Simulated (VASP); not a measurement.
# Ir (Fm-3m) in VASP: notebook

One crystal, Ir, is run at these levels: LDA; tasks: single point, relaxation of cell and atoms.

Program: VASP 6.6.1. These are calculated values, not measurements. Logs are shortened: lines on timing, memory, paths and dates and some standing lists are left out, and cuts for length are marked.

## 1. Starting point

Symmetry: Fm-3m, No. 225, cubic system. Conventional cell: a = 3.814 Å, b = 3.814 Å, c = 3.814 Å, α = 90.00°, β = 90.00°, γ = 90.00°. Ir (site symmetry m-3m) has 12 Ir at 2.70 Å as nearest neighbours.

## 2. Single point, LDA, non-collinear spin, zero start, spin-orbit coupling

Input file INCAR:

```
PREC     = Accurate       # precision mode
ENCUT    = 520            # plane-wave cutoff, eV
EDIFF    = 1E-7           # SCF threshold, eV
ISMEAR   = 0              # smearing method
SIGMA    = 0.1            # smearing width, eV
LREAL    = False          # projectors in reciprocal space
LASPH    = True           # aspherical terms in the spheres
NELM     = 150            # most SCF steps
ALGO     = Normal         # electronic algorithm
ISIF     = 2              # what is computed and relaxed
LWAVE    = False          # write WAVECAR
LCHARG   = True           # write CHGCAR
LNONCOLLINEAR= True           # non-collinear magnetism
MAGMOM   = 0 0 0          # initial moments
LORBIT   = 11             # projections on sites
LSORBIT  = True           # spin-orbit coupling
GGA_COMPAT= False        
LORBMOM  = True         
LMAXMIX  = 4              # l up to which the mixer works
LVHAR    = True         
NBANDS   = 20             # bands
```

Input file KPOINTS:

```
regular mesh
0
Gamma
  16 16 16
```

Input file POSCAR:

```
Ir
1.0
    0.0000000000      1.9068801320      1.9068801320
    1.9068801320      0.0000000000      1.9068801320
    1.9068801320      1.9068801320      0.0000000000
Ir
1
Direct
    0.0000000000      0.0000000000      0.0000000000
```

Potentials or basis: VASP PAW LDA potentials, release 64 (Ir).

On the command line:

```sh
> cat potpaw_LDA.64/Ir/POTCAR > POTCAR
> mpirun -np 1 vasp_ncl > vasp.out
```

OUTCAR:

```text
PREC = Accurate
   ENCUT = 520
   EDIFF = 1E-7
   ISMEAR = 0
   LREAL = False
   LASPH = True
   NELM = 150
   ISIF = 2
   LNONCOLLINEAR = True
   LORBIT = 11
   LSORBIT = True

 ion  position               nearest neighbor table
   1  0.000  0.000  0.000-

  LATTYP: Found a face centered cubic cell.
 ALAT       =     3.8137602640

  Lattice vectors:

 A1 = (   0.0000000000,   1.9068801320,   1.9068801320)
 A2 = (   1.9068801320,   0.0000000000,   1.9068801320)
 A3 = (   1.9068801320,   1.9068801320,   0.0000000000)

Analysis of symmetry for initial positions (statically):
=====================================================================
 Subroutine PRICEL returns:
 Original cell was already a primitive cell.

 Routine SETGRP: Setting up the symmetry group for a
 face centered cubic supercell.

 Subroutine GETGRP returns: Found 48 space group operations
 (whereof 48 operations were pure point group operations)
 out of a pool of 48 trial point group operations.

The static configuration has the point symmetry O_h .

Analysis of symmetry for dynamics (positions and initial velocities):
=====================================================================
 Subroutine PRICEL returns:
 Original cell was already a primitive cell.

 Routine SETGRP: Setting up the symmetry group for a
 face centered cubic supercell.

 Subroutine GETGRP returns: Found 48 space group operations
 (whereof 48 operations were pure point group operations)
 out of a pool of 48 trial point group operations.

The dynamic configuration has the point symmetry O_h .

Analysis of structural, dynamic, and magnetic symmetry:
=====================================================================
 Subroutine PRICEL returns:
 Original cell was already a primitive cell.

 Routine SETGRP: Setting up the symmetry group for a
 face centered cubic supercell.

 Subroutine GETGRP returns: Found 48 space group operations
 (whereof 48 operations were pure point group operations)
 out of a pool of 48 trial point group operations.

The overall configuration has the point symmetry O_h .

 Subroutine INISYM returns: Found 48 space group operations
 (whereof 48 operations are pure point group operations),
 and found     1 'primitive' translations

----------------------------------------------------------------------------------------

                                     Primitive cell

  volume of cell :      13.8676

  direct lattice vectors                    reciprocal lattice vectors
     0.000000000  1.906880132  1.906880132    -0.262208406  0.262208406  0.262208406
     1.906880132  0.000000000  1.906880132     0.262208406 -0.262208406  0.262208406
     1.906880132  1.906880132  0.000000000     0.262208406  0.262208406 -0.262208406

  length of vectors
     2.696735744  2.696735744  2.696735744     0.454158282  0.454158282  0.454158282

  position of ions in fractional coordinates (direct lattice)
     0.000000000  0.000000000  0.000000000

  ion indices of the primitive-cell ions
   primitive index   ion index
                 1           1

----------------------------------------------------------------------------------------

 KPOINTS: regular mesh

Automatic generation of k-mesh.
 Grid dimensions read from file:
 generate k-points for:   16   16   16

 Generating k-lattice:

  Cartesian coordinates                     Fractional coordinates (reciprocal lattice)
    -0.016388025  0.016388025  0.016388025     0.062500000  0.000000000  0.000000000
     0.016388025 -0.016388025  0.016388025     0.000000000  0.062500000  0.000000000
     0.016388025  0.016388025 -0.016388025     0.000000000  0.000000000  0.062500000

  Length of vectors
     0.028384893  0.028384893  0.028384893

  Shift w.r.t. Gamma in fractional coordinates (k-lattice)
     0.000000000  0.000000000  0.000000000

 Subroutine IBZKPT returns following result:
 ===========================================

 Found    145 irreducible k-points:
[... 40 lines left out ...]
   ISPIN  =      1    spin polarized calculation?
   LNONCOLLINEAR =      T non collinear calculations
   LSORBIT =      T    spin-orbit coupling
   LASPH  =      T    aspherical Exc in radial PAW
   ENCUT  =  520.0 eV  38.22 Ry    6.18 a.u.   5.01  5.01  5.01*2*pi/ulx,y,z
   NELM   =    150;   NELMIN=  2; NELMDL= -5     # of ELM steps
   EDIFF  = 0.1E-06   stopping-criterion for ELM
   LREAL  =      F    real-space projection
   EDIFFG = 0.1E-05   stopping-criterion for IOM
   NSW    =      0    number of steps for IOM
   IBRION =     -1    ionic relax: 0-MD 1-quasi-New 2-CG
   NFREE  =      0    steps in history (QN), initial steepest desc. (CG)
   ISIF   =      2    stress and relaxation
   ISYM   =      2    0-nonsym 1-usesym 2-fastsym
   POTIM  = 0.5000    time-step for ionic-motion
   TEBEG  =    0.0;   TEEND  =   0.0 temperature during run
   PSTRESS=    0.0 pullay stress
   NELECT =       9.0000    total number of electrons
   NUPDOWN=      -1.0000    fix difference up-down
   EMIN   =  10.00;   EMAX   =-10.00  energy-range for DOS
   EFERMI =   0.00;   METHOD = LEGACY
   ISMEAR =     0;   SIGMA  =   0.10  broadening in eV -4-tet -1-fermi 0-gaus
   EFERMI_NEDOS =   21; number of points for ismear=-14 and -15
   IALGO  =     38    algorithm
   IMIX   =      4    mixing-type and parameters
     AMIX     =   0.40;   BMIX     =  1.00
     AMIX_MAG =   1.60;   BMIX_MAG =  1.00
  volume/ion in A,a.u.               =      13.87        93.58
  Fermi-wavevector in a.u.,A,eV,Ry     =   1.417389  2.678476 27.333975  2.008991
  Thomas-Fermi vector in A             =   2.538624
   LORBIT       =     11    0 simple, 1 ext, 2 COOP (PROOUT), +10 PAW based schemes
   GGA     = CA    functional components
   LHFCALC =     F    Hartree Fock is set to
   AEXX    =    0.0000 exact exchange contribution
   IVDW    =     0    specifies the selected vdW correction
   LEPSILON=     F    determine dielectric tensor
   LRPA    =     F    only Hartree local field effects (RPA)
 Gauss-broadening in eV      SIGMA  =   0.10
  energy-cutoff  :      520.00
  volume of cell :       13.87
 maximum number of plane-waves:       776
   NGX =  9   NGY =  9   NGZ =  9

 number of electron       9.0000000 magnetization       0.0000000      0.0000000      0.0000000

 number of electron       9.0000001 magnetization       0.0000000      0.0000000     -0.0000000

 number of electron       9.0000001 magnetization      -0.0000000     -0.0000000      0.0000000

 Free energy of the ion-electron system (eV)
  ---------------------------------------------------
  ext. energy  EPLUGINS =         0.00000000
  ---------------------------------------------------
  free energy    TOTEN  =       -10.70454050 eV

  energy without entropy =      -10.69684832  energy(sigma->0) =      -10.70069441

 E-fermi :  10.6951     XC(G=0): -14.2544

 val. band max:       10.6761284677   @ k =   0.3750   0.0000   0.0000
 cond. band min:      10.6971436830   @ k =  -0.3750   0.1875   0.0000
 fundamental gap:      0.0210152153
 Fermi energy:        10.6951364694

 k-point     1 :       0.0000    0.0000    0.0000
  band No.  band energies     occupation
      1      -0.6520      1.00000
      2      -0.6520      1.00000
      3       6.2773      1.00000
      4       6.2773      1.00000
      5       6.2773      1.00000
      6       6.2773      1.00000
[... 541 lines left out ...]
     19      31.6907      0.00000
     20      31.6907      0.00000

 [... further k-points ...]
[... 5 lines left out ...]
  --------------------------------------------------------------------------------------
  -------------------------------------------------------------------------------------
  Total        0.2531535      0.2531535      0.2531535     -0.0000000      0.0000000      0.0000000
  in kB       29.2478815     29.2478815     29.2478815     -0.0000000      0.0000000      0.0000000
  external PRESSURE =      29.2478815 kB  Pullay stress =       0.0000000 kB

 VOLUME and BASIS-vectors are now :
 -----------------------------------------------------------------------------
  energy-cutoff  :      520.00
  volume of cell :       13.87
      direct lattice vectors                 reciprocal lattice vectors
     0.000000000  1.906880132  1.906880132    -0.262208406  0.262208406  0.262208406
     1.906880132  0.000000000  1.906880132     0.262208406 -0.262208406  0.262208406
     1.906880132  1.906880132  0.000000000     0.262208406  0.262208406 -0.262208406

 POSITION                                       TOTAL-FORCE (eV/Angst)
 -----------------------------------------------------------------------------------
      0.00000      0.00000      0.00000         0.000000      0.000000      0.000000
 -----------------------------------------------------------------------------------
    total drift:                                0.000000     -0.000000      0.000000

  FREE ENERGIE OF THE ION-ELECTRON SYSTEM (eV)
  ---------------------------------------------------
  free  energy   TOTEN  =       -10.7045405034 eV

  energy  without entropy=      -10.6968483213  energy(sigma->0) =      -10.70069441

 orbital moment (x)

 # of ion     p       d       tot
 ----------------------------------------
  1        -0.000   0.000   0.000
 ----------------------------------------
           -0.000   0.000   0.000

 orbital moment (y)

 # of ion     p       d       tot
 ----------------------------------------
  1         0.000  -0.000  -0.000
 ----------------------------------------
            0.000  -0.000  -0.000

 orbital moment (z)

 # of ion     p       d       tot
 ----------------------------------------
  1        -0.000   0.000  -0.000
 ----------------------------------------
           -0.000   0.000  -0.000

 Spin-Orbit-Coupling matrix elements

 Ion:    1  E_soc:     -0.7823665
 l=   1
     0.0000000    -0.0406079    -0.0406079
    -0.0406079     0.0000000    -0.0406079
    -0.0406079    -0.0406079     0.0000000
 l=   2
     0.0000000    -0.0156580     0.0000000    -0.0156580    -0.0741285
    -0.0156580     0.0000000    -0.0555964    -0.0156580    -0.0185321
     0.0000000    -0.0555964     0.0000000    -0.0555964     0.0000000
    -0.0156580    -0.0156580    -0.0555964     0.0000000    -0.0185321
    -0.0741285    -0.0185321     0.0000000    -0.0185321     0.0000000
 l=   3
     0.0000000     0.0000000     0.0000000     0.0000000     0.0000000     0.0000000     0.0000000
     0.0000000     0.0000000     0.0000000     0.0000000     0.0000000     0.0000000     0.0000000
     0.0000000     0.0000000     0.0000000     0.0000000     0.0000000     0.0000000     0.0000000
     0.0000000     0.0000000     0.0000000     0.0000000     0.0000000     0.0000000     0.0000000
     0.0000000     0.0000000     0.0000000     0.0000000     0.0000000     0.0000000     0.0000000
     0.0000000     0.0000000     0.0000000     0.0000000     0.0000000     0.0000000     0.0000000
     0.0000000     0.0000000     0.0000000     0.0000000     0.0000000     0.0000000     0.0000000

 total charge

# of ion       s       p       d       tot
------------------------------------------
    1        0.687   0.776   7.026   8.490

 magnetization (x)

# of ion       s       p       d       tot
------------------------------------------
    1       -0.000   0.000   0.000  -0.000

 magnetization (y)

# of ion       s       p       d       tot
------------------------------------------
    1       -0.000  -0.000   0.000  -0.000

 magnetization (z)

# of ion       s       p       d       tot
------------------------------------------
    1       -0.000   0.000   0.000  -0.000
```

Run time: 44 s. Hardware: 1 thread of Intel Xeon 6975P-C (Granite Rapids), shared host; peak memory 0.18 GiB.

What came out:

| Property | Result |
| --- | --- |
| Free energy | -10.7045 eV |
| Pressure | 2.9 GPa |
| Net moment | 0.00 μB per cell |
| Valence electrons inside the program's atomic spheres | Ir 8.49 |

Moments on the atoms (μB; x, y, z):
```
Ir  0.00 0.00 0.00
```

## 3. Relaxation of cell and atoms, LDA, non-collinear spin, zero start, spin-orbit coupling

This run uses another cell than the first one, of 14.06 Å³/atom, 1.014 times its volume.

Input file INCAR:

```
PREC     = Accurate       # precision mode
ENCUT    = 600            # plane-wave cutoff, eV
EDIFF    = 1E-7           # SCF threshold, eV
ISMEAR   = 0              # smearing method
SIGMA    = 0.1            # smearing width, eV
LREAL    = False          # projectors in reciprocal space
LASPH    = True           # aspherical terms in the spheres
NELM     = 150            # most SCF steps
ALGO     = Normal         # electronic algorithm
ISIF     = 3              # what is computed and relaxed
LWAVE    = False          # write WAVECAR
LCHARG   = False          # write CHGCAR
LNONCOLLINEAR= True           # non-collinear magnetism
MAGMOM   = 0 0 0          # initial moments
LORBIT   = 11             # projections on sites
LSORBIT  = True           # spin-orbit coupling
GGA_COMPAT= False        
LORBMOM  = True         
LMAXMIX  = 4              # l up to which the mixer works
IBRION   = 2              # ionic algorithm
NSW      = 80             # ionic steps
EDIFFG   = -0.005         # ionic threshold
```

Input file KPOINTS:

```
Automatic mesh
0
Gamma
  16 16 16
```

Input file POSCAR:

```
Ir
1.0
    0.0000000000      1.9156000000      1.9156000000
    1.9156000000      0.0000000000      1.9156000000
    1.9156000000      1.9156000000      0.0000000000
Ir
1
Direct
    0.0000000000      0.0000000000      0.0000000000
```

Potentials or basis: VASP PAW LDA potentials, release 64 (Ir).

On the command line:

```sh
> cat potpaw_LDA.64/Ir/POTCAR > POTCAR
> mpirun -np 1 vasp_ncl > vasp.out
```

OUTCAR:

```text
PREC = Accurate
   ENCUT = 600
   EDIFF = 1E-7
   ISMEAR = 0
   LREAL = False
   LASPH = True
   NELM = 150
   ISIF = 3
   LNONCOLLINEAR = True
   LORBIT = 11
   LSORBIT = True
   IBRION = 2
   NSW = 80
   EDIFFG = -0.005

 ion  position               nearest neighbor table
   1  0.000  0.000  0.000-

  LATTYP: Found a face centered cubic cell.
 ALAT       =     3.8312000000

  Lattice vectors:

 A1 = (   0.0000000000,   1.9156000000,   1.9156000000)
 A2 = (   1.9156000000,   0.0000000000,   1.9156000000)
 A3 = (   1.9156000000,   1.9156000000,   0.0000000000)

Analysis of symmetry for initial positions (statically):
=====================================================================
 Subroutine PRICEL returns:
 Original cell was already a primitive cell.

 Routine SETGRP: Setting up the symmetry group for a
 face centered cubic supercell.

 Subroutine GETGRP returns: Found 48 space group operations
 (whereof 48 operations were pure point group operations)
 out of a pool of 48 trial point group operations.

The static configuration has the point symmetry O_h .

Analysis of symmetry for dynamics (positions and initial velocities):
=====================================================================
[... 757 lines left out ...]
  free  energy   TOTEN  =       -10.7056572603 eV

  energy  without entropy=      -10.6978551984  energy(sigma->0) =      -10.70175623

 reached required accuracy - stopping structural energy minimisation

 orbital moment (x)

 # of ion     p       d       tot
 ----------------------------------------
  1        -0.000   0.000   0.000
 ----------------------------------------
           -0.000   0.000   0.000

 orbital moment (y)

 # of ion     p       d       tot
 ----------------------------------------
  1         0.000   0.000   0.000
 ----------------------------------------
            0.000   0.000   0.000

 orbital moment (z)

 # of ion     p       d       tot
 ----------------------------------------
  1         0.000   0.000   0.000
 ----------------------------------------
            0.000   0.000   0.000

 Spin-Orbit-Coupling matrix elements

 Ion:    1  E_soc:     -0.7835945
 l=   1
     0.0000000    -0.0402334    -0.0402334
    -0.0402334     0.0000000    -0.0402334
    -0.0402334    -0.0402334     0.0000000
 l=   2
     0.0000000    -0.0157339     0.0000000    -0.0157339    -0.0746317
    -0.0157339     0.0000000    -0.0559738    -0.0157339    -0.0186579
     0.0000000    -0.0559738     0.0000000    -0.0559738     0.0000000
    -0.0157339    -0.0157339    -0.0559738     0.0000000    -0.0186579
    -0.0746317    -0.0186579     0.0000000    -0.0186579     0.0000000
 l=   3
     0.0000000     0.0000000     0.0000000     0.0000000     0.0000000     0.0000000     0.0000000
     0.0000000     0.0000000     0.0000000     0.0000000     0.0000000     0.0000000     0.0000000
     0.0000000     0.0000000     0.0000000     0.0000000     0.0000000     0.0000000     0.0000000
     0.0000000     0.0000000     0.0000000     0.0000000     0.0000000     0.0000000     0.0000000
     0.0000000     0.0000000     0.0000000     0.0000000     0.0000000     0.0000000     0.0000000
     0.0000000     0.0000000     0.0000000     0.0000000     0.0000000     0.0000000     0.0000000
     0.0000000     0.0000000     0.0000000     0.0000000     0.0000000     0.0000000     0.0000000

 total charge

# of ion       s       p       d       tot
------------------------------------------
    1        0.683   0.766   7.014   8.463

 magnetization (x)

# of ion       s       p       d       tot
------------------------------------------
    1        0.000   0.000  -0.000  -0.000

 magnetization (y)

# of ion       s       p       d       tot
------------------------------------------
    1       -0.000   0.000  -0.000  -0.000

 magnetization (z)

# of ion       s       p       d       tot
------------------------------------------
    1        0.000   0.000   0.000   0.000
```

OSZICAR:

```text
N       E                     dE             d eps       ncg     rms          rms(c)
DAV:   1     0.792063949793E+02    0.79206E+02   -0.45300E+03  4656   0.126E+03
DAV:   2    -0.908307669427E+01   -0.88289E+02   -0.79065E+02  4640   0.327E+02
DAV:   3    -0.112788648457E+02   -0.21958E+01   -0.21607E+01  6528   0.631E+01
[... 27 lines left out ...]
DAV:   5    -0.107056517400E+02   -0.78261E-05   -0.79752E-05  5544   0.117E-01    0.252E-02
DAV:   6    -0.107056566707E+02   -0.49307E-05   -0.45038E-06  6240   0.175E-02    0.360E-03
DAV:   7    -0.107056571314E+02   -0.46073E-06   -0.22935E-07  5432   0.600E-03    0.250E-03
DAV:   8    -0.107056572499E+02   -0.11856E-06   -0.49358E-08  4512   0.220E-03    0.636E-04
DAV:   9    -0.107056572603E+02   -0.10370E-07   -0.58273E-09  2496   0.102E-03
   3 F= -.10705657E+02 E0= -.10701756E+02  d E =-.651581E-03  mag=    -0.0000     0.0000     0.0000
```

It took 2 min on 1 thread of Intel Xeon 6975P-C (Granite Rapids), shared host; peak memory 0.23 GiB.

What came out:

| Item | Value |
| --- | --- |
| Free energy | -10.7057 eV |
| Relaxed volume | 13.97 Å³/atom |
| Relaxed cell | a = 2.704 Å, b = 2.704 Å, c = 2.704 Å, α = 60.00°, β = 60.00°, γ = 60.00° |
| Space group after relaxing (to 0.05 Å) | Fm-3m (No. 225) |
| Energy gained by relaxing | 0.7 meV/atom |
| Ionic steps | 3 |
| Pressure after relaxing | 0.0 GPa |
| Net moment | 0.00 μB per cell |
| Valence electrons inside the program's atomic spheres | Ir 8.46 |

The path:
| step | energy change (eV) | largest force (eV/Å) | pressure (GPa) | volume (Å³) |
| --- | --- | --- | --- | --- |
| 1 | 0.0000 | 0.0000 | -2.40 | 14.06 |
| 2 | 0.0099 | 0.0000 | 10.26 | 13.63 |
| 3 | -0.0007 | 0.0000 | -0.03 | 13.97 |

Final structure:
```
CELL_PARAMETERS angstrom
0.00000 1.91170 1.91170
1.91170 0.00000 1.91170
1.91170 1.91170 0.00000
ATOMIC_POSITIONS crystal
Ir 0.00000 0.00000 0.00000
```

Moments on the atoms (μB; x, y, z):
```
Ir  0.00 0.00 0.00
```
